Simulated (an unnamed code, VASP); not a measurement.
# CoO in two plane-wave programs

Wanted: the spread between two codes on one cell, functional and k mesh. The two relaxations start from unlike cells of this crystal (the structure described is the unnamed code's start), so only their ends are compared.

Program: the unnamed code. Level of theory: plane waves, with VASP 6.6.1 beside it; LDA, DFT+U. Results are calculated unless marked as measured.

## (1) Set-up

It takes space group Fm-3m (No. 225, cubic). The conventional cell has a = 4.263 Å, b = 4.263 Å, c = 4.263 Å, α = 90.00°, β = 90.00°, γ = 90.00°. Nearest to Co lie 6 O at 2.13 Å. Nearest to O lie 6 Co at 2.13 Å. Farther neighbours and most contacts between anions are not listed.

## (2) the unnamed code: relaxation of cell and atoms, LDA, DFT+U

The unnamed code runs on its default PAW (the set named soft_2) files.

The relaxed volume is the usual yardstick between codes: in a stiff, nearly cubic crystal its relative difference is about their pressure difference at one cell divided by the bulk modulus.

input.yaml

```yaml
crystal:
  lattice:
    - [0.0, 2.1315, 2.1315]
    - [2.1315, 0.0, 2.1315]
    - [2.1315, 2.1315, 0.0]
  atoms:
    - { symbol: Co, position: [0.0, 0.0, 0.0], spin: 1.0 }
    - { symbol: O, position: [0.5, 0.5, 0.5] }
magnetization:
  spin_polarized: true
kpoints:
  mp_grid: { grid: [11, 11, 11] }
scf:
  occupations: { method: fermi_dirac, width: 0.05 }
hamiltonian:
  xc: lda
  pseudopotentials: { kind: paw }
  hubbard: { sites: [{ species: Co, l: d, u_eff: 3.3 }] }
output:
  forces: true
  stress: true
relax:
  f_tol: 0.01
  max_steps: 60
  cell: {}
```

On the command line:

```
dft run input.yaml --threads 1 --pin off --max-ram 2048MiB --backend cpu --events-out ev --progress --plain --runs-dir out
```

Numbers of over 12 decimals in the logs are rounded to 6 here.

Log:

```text
Co: projections on atomic orbitals take those of the free atom [Ne] 3s2 3p6 3d7 4s2, of charge +0.00 (hamiltonian.pseudopotentials.projection_atoms); the dataset's partial waves leave at most 1.4e-6 of an orbital's norm unspanned inside its sphere
O: projections on atomic orbitals take those of the free atom [He] 2s2 2p4, of charge +0.00 (hamiltonian.pseudopotentials.projection_atoms); the dataset's partial waves leave at most 1.9e-8 of an orbital's norm unspanned inside its sphere
Engine: dft, x86_64-unknown-linux-gnu
Pseudopotentials: kind: paw
Pseudopotential: Co, paw, valence charge 17, recommended cutoff 420 eV (normal), Co.paw
Pseudopotential: O, paw, valence charge 6, recommended cutoff 420 eV (normal), O.paw
Functional definition: SPW92
  exchange = slater_x
  correlation = pw_c
Crystal: 2 atoms, lattice volume = 19.368 Å³
Basis set: ecut = 420 eV, 339 PW (Γ)
Bands: 16, of which v1, the nominal top of the filled ones, is band 12 counted from 1 (11 counted from 0)
Symmetry: 48 space group operations
Space group: Fm-3m (ITA 225), of the structure as read, at distance tolerance 2.7e-5 Å
Magnetic group: BNS 225.116 (UNI 1618), of the structure as read, at distance tolerance 2.7e-5 Å
k-points: 56 of 1331
Non-local potential: Co, projectors of the file, l = 0: 3, l = 1: 2, l = 2: 3, l = 3: 1
Non-local potential: O, projectors of the file, l = 0: 2, l = 1: 2, l = 2: 1
PAW form: soft (Blöchl's): semilocal exchange-correlation on the pseudo side does not see the compensation charge
PAW frozen core: Co, regenerated for the run's functional, and the local potential with it (the file was generated under x = pbe(κ = 0.804, μ = 0.219515), c = pbe(β = 0.066725))
PAW frozen core: O, regenerated for the run's functional, and the local potential with it (the file was generated under x = pbe(κ = 0.804, μ = 0.219515), c = pbe(β = 0.066725))
PAW one-centre angular grid: Co, 590 points (default); XC on 64 Gauss nodes
PAW one-centre angular grid: O, 110 points (default); XC on 64 Gauss nodes
Initial density: superposition of atomic densities (chi_scale 0.1, normalization cell, long waves kept (reshape's long-wave potential 0.00 eV rms))
Starting moments: Σ|m| = 1 μB on 1 of 2 sites
Initial wavefunctions: pseudopotential atomic-orbital guess
Functional: x = slater, c = lda
SCF iter   1: F=—  HF=-5618.496897 eV  |F-HF|=—  |Δ(HF+E_count)|=         —  Δρ=3.47e-1 (↑2.36e-1 ↓3.47e-1)  dr2=5.45e1  dr2_m=7.68e-1  M=0.309 μB ∫|m|=0.317 μB  β_m=0.30  ethr=3.10e-3  ⟨swp⟩=5.6  Hψ=7885  notcnv=0
preconditioner: auto → none  [metal: Δε(μ)=0.009 eV  Ē_g=12.766 eV  σ=0.050 eV  W_gap=0.05  n_scr=8 (ndim 8)  ℏωp=32.7 eV  f_vac=0.000  D(μ)=1.29/eV (n_scr^D=14)  sad-step TF]
SCF iter   2: F=—  HF=-5614.152668 eV  |F-HF|=—  |Δ(HF+E_count)|=    4.34e0  Δρ=1.87e-1 (↑7.05e-2 ↓1.87e-1)  dr2=3.64e0  dr2_m=1.49e0  M=1.657 μB ∫|m|=1.658 μB  β_m=1.00  ethr=3.10e-3  ⟨swp⟩=3.0  Hψ=5136  notcnv=0  defer=14
SCF iter   3: F=—  HF=-5613.783177 eV  |F-HF|=—  |Δ(HF+E_count)|=   3.69e-1  Δρ=6.25e-2 (↑4.10e-2 ↓6.25e-2)  dr2=6.17e-1  dr2_m=2.72e-2  M=1.694 μB ∫|m|=1.695 μB  β_m=1.00  ethr=3.10e-3  ⟨swp⟩=2.7  Hψ=4429  notcnv=0  defer=4
SCF iter   4: F=—  HF=-5614.121931 eV  |F-HF|=—  |Δ(HF+E_count)|=   3.39e-1  Δρ=3.23e-2 (↑2.18e-2 ↓3.23e-2)  dr2=2.55e-1  dr2_m=4.27e-2  M=1.471 μB ∫|m|=1.495 μB  β_m=0.30  ethr=2.68e-3  ⟨swp⟩=2.4  Hψ=4323  notcnv=0  defer=10
Mixer restart at iter 4: flushing history
spin-set hold released at iteration 4 (site moments contracting): the magnetisation degrees of freedom join the quasi-Newton model from the next iteration; the mixer history was flushed
SCF iter   5: F=—  HF=-5615.623410 eV  |F-HF|=—  |Δ(HF+E_count)|=         —  Δρ=1.51e-1 (↑1.13e-1 ↓1.51e-1)  dr2=7.77e-1  dr2_m=2.95e0  M=2.985 μB ∫|m|=2.987 μB  β_m=1.00  ethr=1.11e-3  ⟨swp⟩=2.8  Hψ=3268  notcnv=0  defer=11
Mixer restart at iter 5: flushing history
SCF iter   6: F=—  HF=-5617.070395 eV  |F-HF|=—  |Δ(HF+E_count)|=    1.45e0  Δρ=2.96e-1 (↑1.46e-1 ↓2.96e-1)  dr2=2.31e1  dr2_m=3.21e0  M=1.399 μB ∫|m|=1.471 μB  β_m=0.30  ethr=2.17e-4  ⟨swp⟩=4.0  Hψ=5295  notcnv=0  defer=45
SCF iter   7: F=—  HF=-5618.057715 eV  |F-HF|=—  |Δ(HF+E_count)|=   9.87e-1  Δρ=2.19e-1 (↑1.17e-1 ↓2.19e-1)  dr2=1.55e1  dr2_m=6.35e-1  M=3.048 μB ∫|m|=3.065 μB  β_m=0.24  ethr=2.17e-4  ⟨swp⟩=4.0  Hψ=5995  notcnv=0  defer=35
SCF iter   8: F=—  HF=-5614.926287 eV  |F-HF|=—  |Δ(HF+E_count)|=    3.13e0  Δρ=8.53e-2 (↑2.71e-2 ↓8.53e-2)  dr2=1.39e0  dr2_m=3.33e-1  M=3.000 μB ∫|m|=3.008 μB  β_m=0.21  ethr=2.17e-4  ⟨swp⟩=3.9  Hψ=5260  notcnv=0  defer=44
SCF iter   9: F=—  HF=-5614.735305 eV  |F-HF|=—  |Δ(HF+E_count)|=   1.91e-1  Δρ=5.26e-2 (↑1.86e-2 ↓5.26e-2)  dr2=3.65e-1  dr2_m=1.84e-1  M=2.969 μB ∫|m|=2.975 μB  β_m=0.57  ethr=2.17e-4  ⟨swp⟩=3.4  Hψ=4183  notcnv=0  defer=55
[...]
SCF iter   4: F=—  HF=-5615.292674 eV  |F-HF|=—  |Δ(HF+E_count)|=   8.78e-9  Δρ=2.29e-6 (↑2.21e-6 ↓2.29e-6)  dr2=2.05e-9  dr2_m=2.69e-11  M=3.000 μB ∫|m|=3.006 μB  β_m=0.39  ethr=1.41e-10  ⟨swp⟩=2.0  Hψ=6662  notcnv=0
[...]
E_xc         = -226.290164
  E_vxc        = -292.855566  (∫ρ·V_xc dr)
  E_hubbard    = 0.616081  (on-site DFT+U / exact-exchange correction)
  E_vhub       = -10.859370  (the Hubbard potential's part of the band-sum identity)
  E_paw        = -1602.566538  (= ΣΔE_a)
  E_vpaw       = -528.836626  (= ΣTr[D̂ρ^β])
  E_aug_tail   = 0.002388  (compensation charges beyond the density's cutoff)
  E_ewald      = -2937.592855
  E_core_change = 0.515172  (= ΣΔE_core)
  E_smearing   = -0.000013  (= −TS)
  E_closure    = 0.000000  (closes the sum)
  Σ components = -5615.292674   (vs F -5615.292674, Δ=0.00e0)
--- Forces (eV/Å), atoms counted from 1 ---
  atom   1  Co     0.00000000     0.00000000    -0.00000000
  atom   2  O      0.00000000     0.00000000    -0.00000000
  max |Σ_I F_I| component: 2.10e-28 eV/Å
--- Stress (GPa, compression-positive) ---
        0.001897       0.008533       0.008533
        0.008533       0.001897      -0.008533
        0.008533      -0.008533       0.001897
  P = ⅓ Tr σ = 0.0019 GPa (0.019 kbar)
--- Band table (eV; the first three rows and the last of 292) ---
  k-point 0 ↑: bands = [... 8 lower, 9.7675, 9.7675, 11.3050, 11.3073, 11.3073, 15.5868, 31.0067, 32.4347]
  k-point 1 ↑: bands = [... 8 lower, 9.4872, 9.8139, 11.0403, 11.6752, 11.6937, 16.1849, 29.4780, 32.1522]
  k-point 2 ↑: bands = [... 8 lower, 9.1021, 9.9782, 10.8852, 12.3896, 12.4286, 17.4011, 27.3386, 31.0392]
  k-point 145 ↓: bands = [... 8 lower, 12.5650, 12.5711, 15.8669, 17.4866, 17.7923, 20.3085, 24.8445, 27.6131]
Occupation matrices written to <dir>
--- The result so far, ahead of a search for a lower minimum behind the relaxation; the run's own can be another ---
--- Relaxed structure (16 steps of the walk, 15 accepted, 4 SCFs on fresh bases) ---
  F+E_penalty+E_count = -5615.29267446 eV   max|allowed force component| = 9.677e-29 eV/Å   (the final SCF, on the basis selected at the relaxed cell)
  cell:  # Å, volume = 18.4814 Å³
    - [0.00896442, 2.093993, 2.093993]
    - [2.102958, -6.071532165918825e-18, 2.102958]
    - [2.102958, 2.102958, -1.1275702593849246e-17]
  atoms:
    - { symbol: Co, position: [0, 0, 0] }
    - { symbol: O, position: [0.500000, 0.500000, 0.500000] }
--- Search for a lower minimum behind the relaxation: the rows below count on from the relaxation's ---
Stability of the state it starts from, as read at its close in the collinear treatment: not read negative (Ritz values of 1 − χ₀K, real part plus size of imaginary part, from 0.91 to 1.3, by its mixing steps under the symmetry group of the SCF that read it); its run was given moments
iter 1 solved again at ethr=1.01e-8 eV; its pass at ethr=3.10e-3 eV (dr2=2.31e-6 eV) is discarded
SCF iter   1: F=—  HF=-5615.292674 eV  |F-HF|=—  |Δ(HF+E_count)|=         —  Δρ=2.77e-7 (↑1.50e-7 ↓2.77e-7)  dr2=1.55e-11  dr2_m=3.37e-12  M=3.000 μB ∫|m|=3.006 μB  β_m=0.30  ethr=1.01e-8  ⟨swp⟩=3.1  Hψ=34646  notcnv=0
eigensolver tolerance schedule: the retry pair's looser diagonalisation over-reported the residual by 148880.60 of it (diagonalisation noise at 0.93 of the residual, at the tolerance the schedule requests for it); recorded, not acted on — ethr = c·dr2/N_el stays at c = 1.0e-1
SCF iter   2: F=-5615.292674 eV  HF=-5615.292674 eV  |F-HF|=2.73e-11  |Δ(HF+E_count)|=  5.26e-10  Δρ=3.51e-7 (↑1.59e-7 ↓3.51e-7)  dr2=3.28e-11  dr2_m=2.30e-12  M=3.000 μB ∫|m|=3.006 μB  ethr=1.00e-12  ⟨swp⟩=3.2  Hψ=11886  notcnv=0
SCF 1 converged in 2 iterations: F = -5615.292674 eV  dr2 = 3.28e-11
SCF converged after 6 iterations
Magnetization: 3.0000 μB (13.0000 up, 10.0000 down)
Absolute magnetization: 3.0046 μB (∫|ρ↑−ρ↓|, with the PAW one-centre terms)
Spin contamination: 0.0036 ħ² per cell (⟨S²⟩ above its minimum at these occupations)
Per-site moments (μB) at R_I (Å): [(2.554014, 0.865625), (0.274703, 0.865625)]
Free energy (F): -5615.292674 eV
Harris-Foulkes:  -5615.292674 eV  (|F-HF|=1.82e-12)
Internal energy: -5615.292662 eV  (E = F + TS)
E sigma→0 (E₀):  -5615.292668 eV
Entropy (-TS):   -0.000013 eV (-0.006 meV/atom)
Fermi energy:    14.405630 eV
--- Per-component energies (eV) ---
  E_band       = -303.071996
  E_kinetic    = 617.902352
  E_local      = -3368.324710  (includes V_loc(G=0)·N_el)
  E_nonlocal   = 520.991747
  E_hartree    = 1379.453865
  E_xc         = -226.290164
  E_vxc        = -292.855566  (∫ρ·V_xc dr)
  E_hubbard    = 0.616081  (on-site DFT+U / exact-exchange correction)
  E_vhub       = -10.859370  (the Hubbard potential's part of the band-sum identity)
  E_paw        = -1602.566538  (= ΣΔE_a)
  E_vpaw       = -528.836626  (= ΣTr[D̂ρ^β])
  E_aug_tail   = 0.002388  (compensation charges beyond the density's cutoff)
  E_ewald      = -2937.592855
  E_core_change = 0.515172  (= ΣΔE_core)
  E_smearing   = -0.000013  (= −TS)
  E_closure    = 0.000000  (closes the sum)
  Σ components = -5615.292674   (vs F -5615.292674, Δ=0.00e0)
--- Forces (eV/Å), atoms counted from 1 ---
  atom   1  Co     0.00000000     0.00000000    -0.00000000
  atom   2  O      0.00000000     0.00000000    -0.00000000
  max |Σ_I F_I| component: 2.10e-28 eV/Å
--- Stress (GPa, compression-positive) ---
        0.001897       0.008533       0.008533
        0.008533       0.001897      -0.008533
        0.008533      -0.008533       0.001897
  P = ⅓ Tr σ = 0.0019 GPa (0.019 kbar)
--- Band table (eV; the first three rows and the last of 292) ---
  k-point 0 ↑: bands = [... 8 lower, 9.7675, 9.7675, 11.3050, 11.3073, 11.3073, 15.5868, 31.0067, 32.4347]
  k-point 1 ↑: bands = [... 8 lower, 9.4872, 9.8139, 11.0403, 11.6752, 11.6937, 16.1849, 29.4780, 32.1522]
  k-point 2 ↑: bands = [... 8 lower, 9.1021, 9.9782, 10.8852, 12.3896, 12.4286, 17.4011, 27.3386, 31.0392]
  k-point 145 ↓: bands = [... 8 lower, 12.5650, 12.5711, 15.8669, 17.4866, 17.7923, 20.3085, 24.8445, 27.6131]
--- Relaxed structure (16 steps of the walk, 15 accepted, 4 SCFs on fresh bases) ---
  F+E_penalty+E_count = -5615.29267446 eV   max|allowed force component| = 9.677e-29 eV/Å   (the final SCF, on the basis selected at the relaxed cell)
  cell:  # Å, volume = 18.4814 Å³
    - [0.00896442, 2.093993, 2.093993]
    - [2.102958, -6.071532165918825e-18, 2.102958]
    - [2.102958, 2.102958, -1.1275702593849246e-17]
  atoms:
    - { symbol: Co, position: [0, 0, 0] }
    - { symbol: O, position: [0.500000, 0.500000, 0.500000] }
```

Wall time 99 s (1 thread of AMD EPYC 9R45 (Zen 5), shared host); peak memory 0.93 GiB.

(Part 1 of 2 ends here.)

[Lines on the potential files, build, host, timing and source positions are cut from VASP's logs without a mark.]

[Logs are printed without paths, hosts, clocks, repeated set-up lines and the standing remarks that a program may print on its own settings, such as how far it seeks lower states.]

[Hosts, paths, dates, database ids (printed as entryN), source tags and the programs' standing remarks are cut or masked in the printed files.]

[VASP runs that did not converge can be left out without a line of their own.]
